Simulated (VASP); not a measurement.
Set up this calculation in VASP 6.6.1, as the native input.

- Task: single point
- Functional: PBE
- Potentials or basis: VASP PAW PBE potentials, release 64 (P, Sn_d)
- Cutoff: 520 eV
- k mesh: 3 × 3 × 3
- Occupations: methfessel-paxton, width 0.15 eV
- Spin: no spin polarisation
- Dipole correction: no
- Further INCAR settings: ALGO = Normal; EDIFF = 1e-06; NBANDS = 36

The structure of Sn2P5 (a cell with a defect) lies in POSCAR:

```
Sn2P5
1.0
    3.6909297100      2.1309594300      3.5057649000
   -3.6909297100      2.1309594300      3.5057649000
    0.0000000000     -4.2619183500      3.5057652000
P Sn
5 2
Direct
    0.8298277913      0.2276629780      0.7919320948
    0.8278564611      0.7939923646      0.2288844997
    0.2213203299      0.8153400410      0.1434004931
    0.7457319604      0.1946521079      0.1923786969
    0.2227299934      0.1395241282      0.8166634250
    0.2619334904      0.2830812787      0.2810383173
    0.6515822799      0.7490149129      0.7476597470
```

One way to write it, as run:

INCAR

```
SYSTEM = Sn2P5
PREC = Accurate
ENCUT = 520
EDIFF = 1E-6
ISMEAR = 1
SIGMA = 0.15
LREAL = .False.
LASPH = .True.
NELM = 100
ALGO = Normal
ISIF = 2
LWAVE = .False.
LCHARG = .False.
GGA = PE
NBANDS = 36
```

KPOINTS

```
Automatic mesh
0
Gamma
  3 3 3
  0 0 0
```

Potentials or basis: VASP PAW PBE potentials, release 64 (P, Sn_d).

Launch:

```sh
$ cat potpaw_PBE.64/P/POTCAR potpaw_PBE.64/Sn_d/POTCAR > POTCAR
$ mpirun -np 1 vasp_std > vasp.out
```

It gave:

```
Pressure               : -0.3 GPa
Largest force          : 0.057 eV/Å
Band gap on the k mesh : none (metal or under the smearing width)
```

Caveat: the k mesh is coarse (spacing up to 0.38 Å⁻¹), so the values aren't converged.

It took 2 min on 1 thread of AMD EPYC 7R43 64-Core Processor (Zen 3), on a shared host, peak memory 0.23 GiB.
